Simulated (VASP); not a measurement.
# LuHg (Pm-3m) in VASP: relaxation of cell and atoms with PBEsol

Aim: the relaxation of cell and atoms of LuHg with PBEsol.

Everything below comes from runs of VASP 6.6.1. Logs are shortened: lines on timing, memory, paths and dates and some standing lists are left out, and cuts for length are marked.

**1. The cell of the first run**

Symmetry: Pm-3m, No. 221, cubic system. Conventional cell: a = 3.607 Å, b = 3.607 Å, c = 3.607 Å, α = 90.00°, β = 90.00°, γ = 90.00°. Lu (site symmetry m-3m) has 8 Hg at 3.12 Å and 6 Lu at 3.61 Å within 4.1 Å. Within 4.1 Å of Hg (site symmetry m-3m) lie 8 Lu at 3.12 Å and 6 Hg at 3.61 Å.

**2. Relaxation of cell and atoms, PBEsol**

Contents of INCAR:

```
PREC = Accurate
ENCUT = 600
EDIFF = 1E-7
ISMEAR = -1
SIGMA = 0.1
LREAL = F
LASPH = T
NELM = 100
ALGO = Normal
ISIF = 3
LWAVE = F
LCHARG = F
GGA = PS
IBRION = 2
NSW = 100
EDIFFG = -0.002
```

Contents of KPOINTS:

```
Automatic mesh
0
Gamma
  14 14 14
```

Contents of POSCAR:

```
LuHg
1.0
    3.6070000000      0.0000000000      0.0000000000
    0.0000000000      3.6070000000      0.0000000000
    0.0000000000      0.0000000000      3.6070000000
Lu Hg
1 1
Direct
    0.5000000000      0.5000000000      0.5000000000
    0.0000000000      0.0000000000      0.0000000000
```

Potentials or basis: VASP PAW PBE potentials, release 64 (Lu, Hg).

Launch:

```bash
$ cat potpaw_PBE.64/Lu/POTCAR potpaw_PBE.64/Hg/POTCAR > POTCAR
$ mpirun -np 1 vasp_std > vasp.out
```

OUTCAR:

```text
PREC = Accurate
   ENCUT = 600
   EDIFF = 1E-7
   ISMEAR = -1
   LREAL = F
   LASPH = T
   NELM = 100
   ISIF = 3
   GGA = PS
   IBRION = 2
   NSW = 100
   EDIFFG = -0.002

 ion  position               nearest neighbor table
   1  0.500  0.500  0.500-   2 3.12   2 3.12   2 3.12   2 3.12   2 3.12   2 3.12   2 3.12   2 3.12

   2  0.000  0.000  0.000-   1 3.12   1 3.12   1 3.12   1 3.12   1 3.12   1 3.12   1 3.12   1 3.12

  LATTYP: Found a simple cubic cell.
 ALAT       =     3.6070000000

  Lattice vectors:

 A1 = (   3.6070000000,   0.0000000000,   0.0000000000)
 A2 = (   0.0000000000,   3.6070000000,   0.0000000000)
 A3 = (   0.0000000000,   0.0000000000,   3.6070000000)

Analysis of symmetry for initial positions (statically):
=====================================================================
 Subroutine PRICEL returns:
 Original cell was already a primitive cell.

 Routine SETGRP: Setting up the symmetry group for a
 simple cubic supercell.

 Subroutine GETGRP returns: Found 48 space group operations
 (whereof 48 operations were pure point group operations)
 out of a pool of 48 trial point group operations.

The static configuration has the point symmetry O_h .

Analysis of symmetry for dynamics (positions and initial velocities):
=====================================================================
 Subroutine PRICEL returns:
 Original cell was already a primitive cell.

 Routine SETGRP: Setting up the symmetry group for a
 simple cubic supercell.

 Subroutine GETGRP returns: Found 48 space group operations
 (whereof 48 operations were pure point group operations)
 out of a pool of 48 trial point group operations.

The dynamic configuration has the point symmetry O_h .

 Subroutine INISYM returns: Found 48 space group operations
 (whereof 48 operations are pure point group operations),
 and found     1 'primitive' translations

----------------------------------------------------------------------------------------

                                     Primitive cell

  volume of cell :      46.9287

  direct lattice vectors                    reciprocal lattice vectors
     3.607000000  0.000000000  0.000000000     0.277238703  0.000000000  0.000000000
     0.000000000  3.607000000  0.000000000     0.000000000  0.277238703  0.000000000
     0.000000000  0.000000000  3.607000000     0.000000000  0.000000000  0.277238703

  length of vectors
     3.607000000  3.607000000  3.607000000     0.277238703  0.277238703  0.277238703

  position of ions in fractional coordinates (direct lattice)
     0.500000000  0.500000000  0.500000000
     0.000000000  0.000000000  0.000000000
[... 89 lines left out ...]
   NUPDOWN=      -1.0000    fix difference up-down
   EMIN   =  10.00;   EMAX   =-10.00  energy-range for DOS
   EFERMI =   0.00;   METHOD = LEGACY
   ISMEAR =    -1;   SIGMA  =   0.10  broadening in eV -4-tet -1-fermi 0-gaus
   EFERMI_NEDOS =   21; number of points for ismear=-14 and -15
   IALGO  =     38    algorithm
   IMIX   =      4    mixing-type and parameters
     AMIX     =   0.40;   BMIX     =  1.00
     AMIX_MAG =   1.60;   BMIX_MAG =  1.00
  volume/ion in A,a.u.               =      23.46       158.35
  Fermi-wavevector in a.u.,A,eV,Ry     =   1.512386  2.857995 31.120754  2.287311
  Thomas-Fermi vector in A             =   2.622317
   LORBIT       =      0    0 simple, 1 ext, 2 COOP (PROOUT), +10 PAW based schemes
   GGA     = PS    functional components
   LHFCALC =     F    Hartree Fock is set to
   AEXX    =    0.0000 exact exchange contribution
   IVDW    =     0    specifies the selected vdW correction
   LEPSILON=     F    determine dielectric tensor
   LRPA    =     F    only Hartree local field effects (RPA)
 conjugate gradient relaxation of ions
 non-spin polarized calculation
  energy-cutoff  :      600.00
  volume of cell :       46.93
 maximum number of plane-waves:      1596
 NGX is ok and might be reduce to    30
   NGX = 15   NGY = 15   NGZ = 15

--------------------------------------- Ionic step        1  -------------------------------------------

 number of electron      37.0000020 magnetization

 Free energy of the ion-electron system (eV)
  ---------------------------------------------------
  ext. energy  EPLUGINS =         0.00000000
  ---------------------------------------------------
  free energy    TOTEN  =        -6.61470027 eV

  energy without entropy =       -6.56974884  energy(sigma->0) =       -6.59222455

------------------------ aborting loop because EDIFF is reached ----------------------------------------

  FORCE on cell =-STRESS in cart. coord.  units (eV):
  Direction    XX          YY          ZZ          XY          YZ          ZX
  --------------------------------------------------------------------------------------
  -------------------------------------------------------------------------------------
  Total       -0.2629191     -0.2629191     -0.2629191     -0.0000000      0.0000000     -0.0000000
  in kB       -8.9762357     -8.9762357     -8.9762357     -0.0000000      0.0000000     -0.0000000
  external PRESSURE =      -8.9762357 kB  Pullay stress =       0.0000000 kB
[... 59 lines left out ...]
--------------------------------------- Ionic step        3  -------------------------------------------

 number of electron      37.0000010 magnetization

 Free energy of the ion-electron system (eV)
  ---------------------------------------------------
  ext. energy  EPLUGINS =         0.00000000
  ---------------------------------------------------
  free energy    TOTEN  =        -6.61614738 eV

  energy without entropy =       -6.57096718  energy(sigma->0) =       -6.59355728

 E-fermi :   3.5456     XC(G=0): -11.5834

 val. band max:        3.5383296564   @ k =   0.2143   0.2143   0.0714
 cond. band min:       3.5468639398   @ k =   0.4286   0.2857   0.0000
 fundamental gap:      0.0085342833
 Fermi energy:         3.5455660285

 k-point     1 :       0.0000    0.0000    0.0000
  band No.  band energies     occupation
      1     -53.2579      2.00000
      2     -23.8410      2.00000
      3     -23.8410      2.00000
      4     -23.8410      2.00000
      5      -5.3405      2.00000
      6      -4.4956      2.00000
[... 589 lines left out ...]
     21       5.6198      0.00000
     22       7.3962      0.00000

 [... further k-points ...]

------------------------ aborting loop because EDIFF is reached ----------------------------------------

  FORCE on cell =-STRESS in cart. coord.  units (eV):
  Direction    XX          YY          ZZ          XY          YZ          ZX
  --------------------------------------------------------------------------------------
  -------------------------------------------------------------------------------------
  Total        0.0007787      0.0007787      0.0007787      0.0000000     -0.0000000      0.0000000
  in kB        0.0268807      0.0268807      0.0268807      0.0000000     -0.0000000      0.0000000
  external PRESSURE =       0.0268807 kB  Pullay stress =       0.0000000 kB
[... 17 lines left out ...]
  FREE ENERGIE OF THE ION-ELECTRON SYSTEM (eV)
  ---------------------------------------------------
  free  energy   TOTEN  =        -6.6161473804 eV

  energy  without entropy=       -6.5709671792  energy(sigma->0) =       -6.59355728

 reached required accuracy - stopping structural energy minimisation
```

It took 6.8 min on 1 thread of Intel Xeon Platinum 8488C (Sapphire Rapids), shared host; peak memory 0.32 GiB.

What came out:

```yaml
Free_energy: -6.6161 eV
Relaxed_volume: 23.21 Å³/atom
Relaxed_cell: a = 3.594 Å, b = 3.594 Å, c = 3.594 Å, α = 90.00°, β = 90.00°, γ = 90.00°
Space_group_after_relaxing_to_0.1_Å: Pm-3m (No. 221)
Energy_gained_by_relaxing: 0.7 meV/atom
Ionic_steps: 3
Pressure_after_relaxing: 0.0 GPa
Band_gap_on_the_k_mesh: zero (an odd number of electrons rules out a gap without spin polarisation)
```

Step by step:
| step | energy change (eV) | largest force (eV/Å) | pressure (GPa) | volume (Å³) |
| --- | --- | --- | --- | --- |
| 1 | 0.0000 | 0.0000 | -0.90 | 46.93 |
| 2 | -0.0007 | 0.0000 | 0.68 | 46.04 |
| 3 | -0.0014 | 0.0000 | 0.00 | 46.41 |

Final structure:
```cif
data_structure
_symmetry_space_group_name_H-M 'P 1'
_symmetry_Int_Tables_number 1
_cell_length_a 3.5937
_cell_length_b 3.5937
_cell_length_c 3.5937
_cell_angle_alpha 90.000
_cell_angle_beta 90.000
_cell_angle_gamma 90.000
_cell_volume 46.41
loop_
_atom_site_label
_atom_site_type_symbol
_atom_site_fract_x
_atom_site_fract_y
_atom_site_fract_z
_atom_site_occupancy
Lu1 Lu 0.50000 0.50000 0.50000 1
Hg1 Hg 0.00000 0.00000 0.00000 1
```

Caveat: the PAW data sets were made with another functional, which shifts forces and pressure a little; spin-orbit coupling is left out, which moves the levels of the heavy elements.
